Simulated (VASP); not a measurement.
# A VASP study of TmSb (LDA + U): structure first, properties next, part 2 of 9

What structure does TmSb take at this level, and what are its properties? The start is a cell from a database of measured crystal structures.

VASP 6.6.1, plane waves and PAW; the level of theory is named at each step.

Still holding for the runs below: The cell holds one magnetic atom, so no antiferromagnetic order fits into it. The k-mesh is coarse for a metal. DFT+U on an f shell has many metastable occupations, and no search among them was made.

So far: The structure; Full relaxation (LDA + U).

The database entry behind the starting cell differs from later determinations by our own check (an axis about 0.4 % long against later determinations), so it need not match the best structure at ambient conditions.

## 2. Full relaxation (LDA + U) (continued)

Level of this step: LDA, DFT+U (Tm f 7 eV), spin-polarised from a ferromagnetic start (one magnetic atom a cell); plane waves and PAW (Tm, Sb) (VASP).

The steps of the relaxation:

| step | energy less that of the first step (eV) | largest force (eV/Å) | pressure (GPa) | volume (Å³) |
| --- | --- | --- | --- | --- |
| 1 | 0.0000 | 0.0000 | -0.80 | 56.90 |
| 2 | -0.0018 | 0.0000 | 0.34 | 55.74 |
| 3 | -0.0021 | 0.0000 | 0.03 | 56.06 |

| conventional cell, symmetrised | before | after | change |
| --- | --- | --- | --- |
| a (Å) | 6.105 | 6.075 | -0.5 % |
| b (Å) | 6.105 | 6.075 | -0.5 % |
| c (Å) | 6.105 | 6.075 | -0.5 % |
| volume (Å³/atom) | 28.45 | 28.03 | -1.5 % |

Final coordinates:

```xyz
2
Lattice="0.0000 3.0377 3.0377 3.0377 0.0000 3.0377 3.0377 3.0377 0.0000" Properties=species:S:1:pos:R:3 pbc="T T T"
Tm    3.0377    3.0377    3.0377
Sb    0.0000    0.0000    0.0000
```

This step gave:

```yaml
electrons: 28
bands: 21
irreducible_k_points: 16
symmetry_operations: 48
free_energy_toten: -8.233 eV
energy_at_zero_smearing: -8.219 eV
fermi_energy: 4.007 eV
pressure: 0.03468 GPa
moment_of_the_cell_from_the_last_line_of_the_log: 1.641 μB
metallic: yes
scf_cycles_over_all_ionic_steps: 61
```

Spin moment in the PAW sphere by atom:

| atom | spin moment in the PAW sphere (μB) |
| --- | --- |
| Tm1 | 1.54 |
| Sb2 | 0.03 |

It ends with forces that vanish by symmetry and a pressure of 0.03 GPa. The volume lies -1.5 % from that of the database's start, which holds the thermal and zero-point expansion of its experiment.

## 3. Second relaxation

The basis stayed that of the start cell while the cell moved. A rerun from the cell reached resets it; the error of the finite cutoff stays.

Contents of INCAR:

```
SYSTEM = TmSb
PREC = Accurate
ENCUT = 450
EDIFF = 1E-06
NELM = 150
ISMEAR = 0
SIGMA = 0.05
LREAL = .FALSE.
ALGO = Normal
GGA = CA
NBANDS = 21
ISPIN = 2
MAGMOM = 2 0
LDAU = .TRUE.
LDAUTYPE = 2
LDAUL = 3 -1
LDAUU = 7 0
LDAUJ = 0 0
LDAUPRINT = 1
LASPH = .TRUE.
LMAXMIX = 6
AMIX = 0.2
BMIX = 1E-04
AMIX_MAG = 0.8
BMIX_MAG = 1E-04
LORBIT = 11
LWAVE = .FALSE.
LCHARG = .FALSE.
KPAR = 2
IBRION = 2
NSW = 60
ISIF = 3
EDIFFG = -0.01
```

Contents of POSCAR:

```
TmSb
1.0
    0.0000000000      3.0376726779      3.0376726779
    3.0376726779      0.0000000000      3.0376726779
    3.0376726779      3.0376726779      0.0000000000
Tm Sb
1 1
Direct
    0.5000000000      0.5000000000      0.5000000000
    0.0000000000      0.0000000000      0.0000000000
```

Contents of KPOINTS:

```
Automatic mesh
0
Gamma
6 6 6
0 0 0
```

Potentials, in the order of the species: Tm and Sb (PBE family, release 64).

Launch:

```console
mpirun -np 2 vasp_std
```

What it wrote:

```text
[banner, memory and clock lines left out]
running    2 mpi-ranks, on    1 nodes
 distrk:  each k-point on    1 cores,    2 groups
 distr:  one band on    1 cores,    1 groups

 POSCAR found type information on POSCAR TmSb
 POSCAR found :  2 types and       2 ions
 [... a notice as in an earlier step ...]

 LDA part: xc-table for (Slater(with rela. corr.)+CA(PZ))
 , standard interpolation
 POSCAR, INCAR and KPOINTS ok, starting setup
 FFT: planning ... GRIDC
 FFT: planning ... GRID_SOFT
 FFT: planning ... GRID
 WAVECAR not read
 entering main loop
       N       E                     dE             d eps       ncg     rms          rms(c)
DAV:   1     0.162514006945E+03    0.16251E+03   -0.90082E+03  1828   0.683E+03
DAV:   2     0.217293261930E+02   -0.14078E+03   -0.13588E+03  1735   0.738E+02
DAV:   3    -0.245660804790E+01   -0.24186E+02   -0.23743E+02  1949   0.133E+02
DAV:   4    -0.715744475213E+01   -0.47008E+01   -0.46596E+01  2609   0.472E+01
DAV:   5    -0.756551474932E+01   -0.40807E+00   -0.40646E+00  1992   0.152E+01    0.261E+01
DAV:   6    -0.111235761792E+02   -0.35581E+01   -0.65015E+01  1726   0.184E+02    0.510E+01
DAV:   7    -0.807092700764E+01    0.30526E+01   -0.94067E+00  1998   0.842E+01    0.258E+01
DAV:   8    -0.831580446989E+01   -0.24488E+00   -0.40078E+00  2297   0.790E+01    0.231E+01
DAV:   9    -0.757789581084E+01    0.73791E+00   -0.30196E+00  1954   0.144E+02    0.185E+01
DAV:  10    -0.804258298732E+01   -0.46469E+00   -0.15801E+00  1990   0.158E+01    0.155E+01
DAV:  11    -0.871248056117E+01   -0.66990E+00   -0.30006E+00  2042   0.339E+01    0.189E+01
DAV:  12    -0.820687928001E+01    0.50560E+00   -0.32247E+00  1783   0.314E+01    0.404E+00
DAV:  13    -0.821755981154E+01   -0.10681E-01   -0.47019E-02  2372   0.173E+00    0.306E+00
DAV:  14    -0.828669974427E+01   -0.69140E-01   -0.18428E-01  2446   0.419E+00    0.454E+00
DAV:  15    -0.821082570128E+01    0.75874E-01   -0.45679E-01  1875   0.167E+01    0.356E+00
DAV:  16    -0.824831789934E+01   -0.37492E-01   -0.12111E-01  2462   0.415E+00    0.294E+00
DAV:  17    -0.824188847609E+01    0.64294E-02   -0.22840E-02  1983   0.534E+00    0.248E+00
DAV:  18    -0.824041238265E+01    0.14761E-02   -0.17085E-03  2365   0.714E-01    0.242E+00
DAV:  19    -0.823553906918E+01    0.48733E-02   -0.89226E-03  1682   0.312E+00    0.163E+00
DAV:  20    -0.823135346253E+01    0.41856E-02   -0.22441E-02  1853   0.419E+00    0.576E-01
DAV:  21    -0.823154819165E+01   -0.19473E-03   -0.19255E-03  1770   0.237E-01    0.640E-01
DAV:  22    -0.823153842929E+01    0.97624E-05   -0.19144E-04  2482   0.133E-01    0.725E-01
DAV:  23    -0.823160930307E+01   -0.70874E-04   -0.29255E-04  1653   0.580E-01    0.684E-01
DAV:  24    -0.823201751374E+01   -0.40821E-03   -0.49997E-04  2227   0.293E-01    0.664E-01
DAV:  25    -0.823192088303E+01    0.96631E-04   -0.26134E-04  1665   0.494E-01    0.684E-01
DAV:  26    -0.823191048670E+01    0.10396E-04   -0.13319E-04  2108   0.288E-01    0.860E-01
DAV:  27    -0.823207028127E+01   -0.15979E-03   -0.20461E-04  1615   0.522E-01    0.135E+00
DAV:  28    -0.823218513552E+01   -0.11485E-03   -0.10335E-04  2263   0.980E-02    0.150E+00
DAV:  29    -0.823219387365E+01   -0.87381E-05   -0.52961E-06  2050   0.251E-02    0.153E+00
DAV:  30    -0.823218765459E+01    0.62191E-05   -0.62149E-07   825   0.109E-02    0.152E+00
DAV:  31    -0.823207197818E+01    0.11568E-03   -0.11449E-04  1776   0.365E-01    0.105E+00
DAV:  32    -0.823188576020E+01    0.18622E-03   -0.11094E-04  1921   0.211E-01    0.832E-01
DAV:  33    -0.823179521679E+01    0.90543E-04   -0.45111E-05  2163   0.157E-01    0.883E-01
DAV:  34    -0.823176731868E+01    0.27898E-04   -0.16195E-05  2110   0.278E-02    0.929E-01
DAV:  35    -0.823176592837E+01    0.13903E-05   -0.45416E-06  1381   0.510E-02    0.961E-01
DAV:  36    -0.823176584375E+01    0.84612E-07   -0.38309E-07   780   0.746E-03
   1 F= -.82317658E+01 E0= -.82185129E+01  d E =-.823177E+01  mag=     1.6326
 curvature:   0.00 expect dE= 0.000E+00 dE for cont linesearch  0.000E+00
 trial: gam= 0.00000 g(F)=  0.000E+00 g(S)=  0.263E-01 ort = 0.000E+00 (trialstep = 0.100E+01)
 search vector abs. value=  0.263E-01
 bond charge predicted
       N       E                     dE             d eps       ncg     rms          rms(c)
DAV:   1    -0.141449631084E+02   -0.59132E+01   -0.45460E+01  2129   0.104E+02    0.621E+01
DAV:   2    -0.113181787224E+02    0.28268E+01   -0.95599E+01  1745   0.243E+02    0.258E+01
DAV:   3    -0.839851942491E+01    0.29197E+01   -0.31061E+01  1778   0.202E+02    0.217E+01
DAV:   4    -0.829112610707E+01    0.10739E+00   -0.42564E+00  2544   0.297E+01    0.178E+01
DAV:   5    -0.824324608868E+01    0.47880E-01   -0.35416E-01  2162   0.114E+01    0.149E+01
DAV:   6    -0.826632372915E+01   -0.23078E-01   -0.29560E-02  2466   0.217E+00    0.110E+01
DAV:   7    -0.826555917520E+01    0.76455E-03   -0.93772E-03  2076   0.256E+00    0.832E+00
DAV:   8    -0.827142995933E+01   -0.58708E-02   -0.60604E-01  1857   0.195E+01    0.651E+00
DAV:   9    -0.821001390874E+01    0.61416E-01   -0.22025E-01  2560   0.755E+00    0.580E+00
DAV:  10    -0.821510755246E+01   -0.50936E-02   -0.28378E-02  2339   0.944E-01    0.518E+00
DAV:  11    -0.821449478632E+01    0.61277E-03   -0.22667E-03  2225   0.413E-01    0.478E+00
DAV:  12    -0.821343060846E+01    0.10642E-02   -0.37166E-04  2496   0.187E-01    0.452E+00
DAV:  13    -0.821706877845E+01   -0.36382E-02   -0.42117E-03  1864   0.134E+00    0.586E+00
DAV:  14    -0.821904246458E+01   -0.19737E-02   -0.13748E-03  2117   0.667E-01    0.538E+00
DAV:  15    -0.821656868158E+01    0.24738E-02   -0.15045E-02  2392   0.229E+00    0.291E+00
DAV:  16    -0.821372927509E+01    0.28394E-02   -0.24065E-02  2584   0.270E+00    0.130E+00
DAV:  17    -0.821410274876E+01   -0.37347E-03   -0.30117E-03  2265   0.459E-01    0.131E+00
DAV:  18    -0.821417504088E+01   -0.72292E-04   -0.23562E-04  2478   0.146E-01    0.991E-01
DAV:  19    -0.821397109457E+01    0.20395E-03   -0.20881E-04  1891   0.322E-01    0.858E-01
DAV:  20    -0.821366992517E+01    0.30117E-03   -0.22019E-03  1651   0.105E+00    0.226E-01
DAV:  21    -0.821369332852E+01   -0.23403E-04   -0.14062E-04  2461   0.796E-02    0.172E-01
DAV:  22    -0.821367277492E+01    0.20554E-04   -0.10679E-04  2046   0.149E-01    0.211E-01
DAV:  23    -0.821367096648E+01    0.18084E-05   -0.54068E-06  1839   0.182E-02    0.580E-02
DAV:  24    -0.821367085797E+01    0.10851E-06   -0.10819E-06  1205   0.122E-02
   2 F= -.82136709E+01 E0= -.82001882E+01  d E =0.180950E-01  mag=     1.6418
[... from here on, the cycles between the ionic steps are left out ...]
   3 F= -.82280593E+01 E0= -.82146941E+01  d E =0.370653E-02  mag=     1.6412
   4 F= -.82302040E+01 E0= -.82168806E+01  d E =0.156185E-02  mag=     1.6412
   5 F= -.82314148E+01 E0= -.82181264E+01  d E =0.351086E-03  mag=     1.6411
   6 F= -.82317226E+01 E0= -.82184515E+01  d E =0.432138E-04  mag=     1.6409
   7 F= -.82318014E+01 E0= -.82185397E+01  d E =-.355348E-04  mag=     1.6408
   8 F= -.82318192E+01 E0= -.82185593E+01  d E =-.533385E-04  mag=     1.6409
   9 F= -.82318140E+01 E0= -.82185540E+01  d E =-.481956E-04  mag=     1.6410
  10 F= -.82318209E+01 E0= -.82185546E+01  d E =-.551053E-04  mag=     1.6404
  11 F= -.82318166E+01 E0= -.82185602E+01  d E =-.507798E-04  mag=     1.6411
  12 F= -.82318176E+01 E0= -.82185576E+01  d E =-.517332E-04  mag=     1.6407
  13 F= -.82318182E+01 E0= -.82185579E+01  d E =-.523192E-04  mag=     1.6408
  14 F= -.82318292E+01 E0= -.82185817E+01  d E =-.109959E-04  mag=     1.6408
  15 F= -.82316330E+01 E0= -.82184088E+01  d E =0.185175E-03  mag=     1.6406
 curvature:  -2.32 expect dE=-0.119E-02 dE for cont linesearch -0.119E-02
 ZBRENT: interpolating
 opt :   1.3101  next Energy=    -8.231839 (dE=-0.207E-04)
 bond charge predicted
       N       E                     dE             d eps       ncg     rms          rms(c)
DAV:   1    -0.826949125773E+01   -0.37859E-01   -0.22088E-01  2134   0.796E+00    0.401E+00
DAV:   2    -0.838680088662E+01   -0.11731E+00   -0.22855E+00  1646   0.346E+01    0.704E+00
DAV:   3    -0.824027360579E+01    0.14653E+00   -0.59600E-01  1583   0.311E+01    0.136E+00
DAV:   4    -0.823308806407E+01    0.71855E-02   -0.38099E-02  2077   0.438E+00    0.473E-01
DAV:   5    -0.823205786014E+01    0.10302E-02   -0.48244E-03  2337   0.132E+00    0.221E-01
DAV:   6    -0.823191487068E+01    0.14299E-03   -0.95770E-04  2496   0.408E-01    0.207E-01
DAV:   7    -0.823175291772E+01    0.16195E-03   -0.61314E-04  2467   0.258E-01    0.125E-01
DAV:   8    -0.823174805800E+01    0.48597E-05   -0.16448E-04  2600   0.164E-01    0.102E-01
DAV:   9    -0.823176050322E+01   -0.12445E-04   -0.40753E-05  2467   0.864E-02    0.854E-02
DAV:  10    -0.823178548561E+01   -0.24982E-04   -0.47594E-05  2568   0.898E-02    0.918E-02
DAV:  11    -0.823181339137E+01   -0.27906E-04   -0.42768E-05  2496   0.471E-02    0.505E-02
DAV:  12    -0.823181502617E+01   -0.16348E-05   -0.26788E-05  2528   0.818E-02    0.258E-02
DAV:  13    -0.823181603441E+01   -0.10082E-05   -0.35002E-06  1752   0.193E-02    0.143E-02
DAV:  14    -0.823181639011E+01   -0.35569E-06   -0.89519E-07  1272   0.945E-03
  16 F= -.82318164E+01 E0= -.82185715E+01  d E =0.177285E-05  mag=     1.6407
 curvature:  -0.02 expect dE=-0.478E-07 dE for cont linesearch -0.478E-07
 trial: gam= 0.00000 g(F)=  0.304E-60 g(S)=  0.253E-05 ort =-0.102E-04 (trialstep = 0.906E+00)
 search vector abs. value=  0.253E-05
 reached required accuracy - stopping structural energy minimisation
```

It took 6.1 min on 2 MPI ranks of Intel Xeon Platinum 8488C (Sapphire Rapids), shared host; peak memory 0.37 GiB; 12 min of CPU time.

OUTCAR, selected parts (step 3):

```text
  LATTYP: Found a face centered cubic cell.
 ALAT       =     6.0753453558

The static configuration has the point symmetry O_h .

 Found     16 irreducible k-points:

   ENCUT  =  450.0 eV  33.07 Ry    5.75 a.u.   7.43  7.43  7.43*2*pi/ulx,y,z

   NELECT =      28.0000    total number of electrons

atom =   1  type =  1  l = 3

 onsite density matrix

spin component  1

  0.9962 -0.0000  0.0005 -0.0000 -0.0000 -0.0000 -0.0000
 -0.0000  0.9948 -0.0000  0.0000 -0.0000  0.0000  0.0000
  0.0005 -0.0000  0.9959 -0.0000 -0.0000  0.0000 -0.0000
 -0.0000  0.0000 -0.0000  0.9966 -0.0000 -0.0000 -0.0000
 -0.0000 -0.0000 -0.0000 -0.0000  0.9959 -0.0000 -0.0005
 -0.0000  0.0000  0.0000 -0.0000 -0.0000  0.9955 -0.0000
 -0.0000  0.0000 -0.0000 -0.0000 -0.0005 -0.0000  0.9962

spin component  2

  0.6804 -0.0000 -0.2427  0.0000  0.0000 -0.0000  0.0000
 -0.0000  0.9932 -0.0000  0.0000 -0.0000 -0.0000  0.0000
 -0.2427 -0.0000  0.8057  0.0000  0.0000  0.0000  0.0000
  0.0000  0.0000  0.0000  0.4924  0.0000  0.0000 -0.0000
  0.0000 -0.0000  0.0000  0.0000  0.8057 -0.0000  0.2427
 -0.0000 -0.0000  0.0000  0.0000 -0.0000  0.9937 -0.0000
  0.0000  0.0000  0.0000 -0.0000  0.2427 -0.0000  0.6804

 occupancies and eigenvectors

  o =  0.4924  v =  0.0000  0.0000  0.0000  0.0000  0.0000  0.0000  0.0000  0.0000 -0.0000  0.0000  0.3576 -0.5719 -0.0000  0.7383      0.0000  0.0000  0.0000  0.0000  0.0000  0.0000  0.0000  0.0000  0.0000  0.0000  0.0000  0.0000  0.0000  0.0000
  o =  0.4924  v =  0.0000  0.0000  0.0000  0.0000  0.0000  0.0000  0.0000  0.0000 -0.0000  0.0000  0.9339  0.2190 -0.0000 -0.2827      0.0000  0.0000  0.0000  0.0000  0.0000  0.0000  0.0000  0.0000  0.0000  0.0000  0.0000  0.0000  0.0000  0.0000
  o =  0.4924  v =  0.0000  0.0000  0.0000  0.0000  0.0000  0.0000  0.0000 -0.7906  0.0000 -0.6124  0.0000  0.0000 -0.0000  0.0000      0.0000  0.0000  0.0000  0.0000  0.0000  0.0000  0.0000  0.0000  0.0000  0.0000  0.0000  0.0000  0.0000  0.0000
  o =  0.9932  v =  0.0000  0.0000  0.0000  0.0000  0.0000  0.0000  0.0000  0.0000  1.0000  0.0000  0.0000  0.0000  0.0000  0.0000      0.0000  0.0000  0.0000  0.0000  0.0000  0.0000  0.0000  0.0000  0.0000  0.0000  0.0000  0.0000  0.0000  0.0000
  o =  0.9937  v =  0.0000  0.0000  0.0000  0.0000  0.0000  0.0000  0.0000  0.0000  0.0000 -0.0000 -0.0000 -0.5244 -0.7483 -0.4062      0.0000  0.0000  0.0000  0.0000  0.0000  0.0000  0.0000  0.0000  0.0000  0.0000  0.0000  0.0000  0.0000  0.0000
  o =  0.9937  v =  0.0000  0.0000  0.0000  0.0000  0.0000  0.0000  0.0000  0.0000  0.0000 -0.0000  0.0000 -0.5916  0.6633 -0.4582      0.0000  0.0000  0.0000  0.0000  0.0000  0.0000  0.0000  0.0000  0.0000  0.0000  0.0000  0.0000  0.0000  0.0000
  o =  0.9937  v =  0.0000  0.0000  0.0000  0.0000  0.0000  0.0000  0.0000  0.6124  0.0000 -0.7906  0.0000  0.0000 -0.0000  0.0000      0.0000  0.0000  0.0000  0.0000  0.0000  0.0000  0.0000  0.0000  0.0000  0.0000  0.0000  0.0000  0.0000  0.0000
  o =  0.9948  v =  0.0000 -1.0000 -0.0000  0.0000 -0.0000 -0.0000  0.0000  0.0000  0.0000  0.0000  0.0000  0.0000  0.0000  0.0000      0.0000  0.0000  0.0000  0.0000  0.0000  0.0000  0.0000  0.0000  0.0000  0.0000  0.0000  0.0000  0.0000  0.0000
  o =  0.9955  v =  0.0000 -0.0000  0.0000  0.0000  0.1346  0.9854  0.1043  0.0000  0.0000  0.0000  0.0000  0.0000  0.0000  0.0000      0.0000  0.0000  0.0000  0.0000  0.0000  0.0000  0.0000  0.0000  0.0000  0.0000  0.0000  0.0000  0.0000  0.0000
  o =  0.9955  v =  0.0000  0.0000  0.0000  0.0000  0.7790 -0.1703  0.6034  0.0000  0.0000  0.0000  0.0000  0.0000  0.0000  0.0000      0.0000  0.0000  0.0000  0.0000  0.0000  0.0000  0.0000  0.0000  0.0000  0.0000  0.0000  0.0000  0.0000  0.0000
  o =  0.9955  v =  0.6124  0.0000 -0.7906  0.0000  0.0000  0.0000  0.0000  0.0000  0.0000  0.0000  0.0000  0.0000  0.0000  0.0000      0.0000  0.0000  0.0000  0.0000  0.0000  0.0000  0.0000  0.0000  0.0000  0.0000  0.0000  0.0000  0.0000  0.0000
  o =  0.9966  v =  0.0000 -0.0000 -0.0000 -0.9255 -0.2320  0.0000  0.2995  0.0000  0.0000  0.0000  0.0000  0.0000  0.0000  0.0000      0.0000  0.0000  0.0000  0.0000  0.0000  0.0000  0.0000  0.0000  0.0000  0.0000  0.0000  0.0000  0.0000  0.0000
  o =  0.9966  v = -0.7906  0.0000 -0.6124  0.0000  0.0000  0.0000  0.0000  0.0000  0.0000  0.0000  0.0000  0.0000  0.0000  0.0000      0.0000  0.0000  0.0000  0.0000  0.0000  0.0000  0.0000  0.0000  0.0000  0.0000  0.0000  0.0000  0.0000  0.0000
  o =  0.9966  v =  0.0000  0.0000  0.0000  0.3788 -0.5667 -0.0000  0.7316  0.0000  0.0000  0.0000  0.0000  0.0000  0.0000  0.0000      0.0000  0.0000  0.0000  0.0000  0.0000  0.0000  0.0000  0.0000  0.0000  0.0000  0.0000  0.0000  0.0000  0.0000

 E-fermi :   4.0173

 spin component 1
 k-point     1 :       0.0000    0.0000    0.0000
  band No.  band energies     occupation
    ...
      8      -0.9801      1.00000
      9      -0.3685      1.00000
     10      -0.3685      1.00000
     11      -0.3685      1.00000
     12      -0.2240      1.00000
     13       5.4927      0.00000
     14       5.4927      0.00000
     15       5.4927      0.00000
     16       6.3125      0.00000
     17       6.3125      0.00000
    ...

 k-point     2 :       0.1667    0.0000    0.0000
  band No.  band energies     occupation
    ...
      9      -0.3754      1.00000
     10      -0.3754      1.00000
     11      -0.3681      1.00000
     12      -0.2191      1.00000
     13       3.4358      1.00000
     14       4.3620      0.00000
     15       4.3620      0.00000
     16       6.7480      0.00000
     17       6.7777      0.00000
     18       6.7777      0.00000
    ...

 k-point     3 :       0.3333    0.0000    0.0000
  band No.  band energies     occupation
    ...
     11      -0.3673      1.00000
     12      -0.2088      1.00000
     13       1.1748      1.00000
     14       3.3272      1.00000
     15       3.3272      1.00000
     16       7.1704      0.00000
     17       7.7582      0.00000
     18       7.7582      0.00000
     19      10.3591      0.00000
     20      10.8647      0.00000
    ...

 k-point     4 :       0.5000    0.0000    0.0000
  band No.  band energies     occupation
    ...
     11      -0.3670      1.00000
     12      -0.2020      1.00000
     13       0.0684      1.00000
     14       2.9619      1.00000
     15       2.9619      1.00000
     16       8.2030      0.00000
     17       8.5233      0.00000
     18       8.6149      0.00000
     19       8.6149      0.00000
     20      11.0351      0.00000
    ...

  Total        0.0059153      0.0059153      0.0059153      0.0000000     -0.0000000      0.0000000
  in kB        0.1692710      0.1692710      0.1692710      0.0000000     -0.0000000      0.0000000
  external PRESSURE =       0.1692710 kB  Pullay stress =       0.0000000 kB

  energy-cutoff  :      450.00
  volume of cell :       55.99
      direct lattice vectors                 reciprocal lattice vectors
     0.000000000  3.036400257  3.036400257    -0.164668673  0.164668673  0.164668673
     3.036400257 -0.000000000  3.036400257     0.164668673 -0.164668673  0.164668673
     3.036400257  3.036400257 -0.000000000     0.164668673  0.164668673 -0.164668673

 POSITION                                       TOTAL-FORCE (eV/Angst)
 -----------------------------------------------------------------------------------
      3.03640      3.03640      3.03640         0.000000     -0.000000     -0.000000
      0.00000      0.00000      0.00000        -0.000000      0.000000      0.000000
 -----------------------------------------------------------------------------------
    total drift:                                0.000000     -0.000000      0.000000

  FREE ENERGIE OF THE ION-ELECTRON SYSTEM (eV)
  ---------------------------------------------------
  free  energy   TOTEN  =        -8.2318163901 eV

  energy  without entropy=       -8.2053266365  energy(sigma->0) =       -8.21857151

 total charge
# of ion       s       p       d       f       tot
--------------------------------------------------
    1        2.128   5.957   0.478  12.415  20.978
    2        1.141   1.446   0.012   0.000   2.599
--------------------------------------------------
tot          3.269   7.404   0.490  12.415  23.578

 magnetization (x)
# of ion       s       p       d       f       tot
--------------------------------------------------
    1        0.003  -0.010   0.026   1.519   1.537
    2        0.000   0.024   0.001   0.000   0.025
--------------------------------------------------
tot          0.003   0.014   0.027   1.519   1.562

[... 5 parts as in an earlier step ...]

[... 10 further parts left out ...]
```

CONTCAR:

```
TmSb
   1.00000000000000
     0.0000000000000000    3.0364002566571884    3.0364002566571884
     3.0364002566571884   -0.0000000000000000    3.0364002566571884
     3.0364002566571884    3.0364002566571884   -0.0000000000000000
  Tm              Sb
     1     1
Direct
     0.5000000000000000    0.5000000000000000    0.5000000000000000
     0.0000000000000000    0.0000000000000000    0.0000000000000000
```

Little changed from the start: no atom moved by 0.005 Å and no cell edge by 0.1 %.

Numbers from this step:

```yaml
free_energy_toten: -8.232 eV
fermi_energy: 4.017 eV
pressure: 0.01693 GPa
scf_cycles_over_all_ionic_steps: 205
```

It ends with forces that vanish by symmetry and a pressure of 0.02 GPa. The volume moved by only 0.13 %, so the volume is settled.

(Continued in part 3 of 9.)

[Lines on the potential files, build, host, timing and source positions are cut from VASP's logs without a mark.]

[Logs are printed without paths, hosts, clocks, repeated set-up lines and the standing remarks that a program may print on its own settings, such as how far it seeks lower states.]

[Hosts, paths, dates, database ids (printed as entryN), source tags and the programs' standing remarks are cut or masked in the printed files.]

[A measured line is paired with the nearest computed mode of its activity, which favours agreement.]

[In band tables of VASP the shares of atoms and orbitals are scaled to a sum of 1 inside the atoms' spheres.]
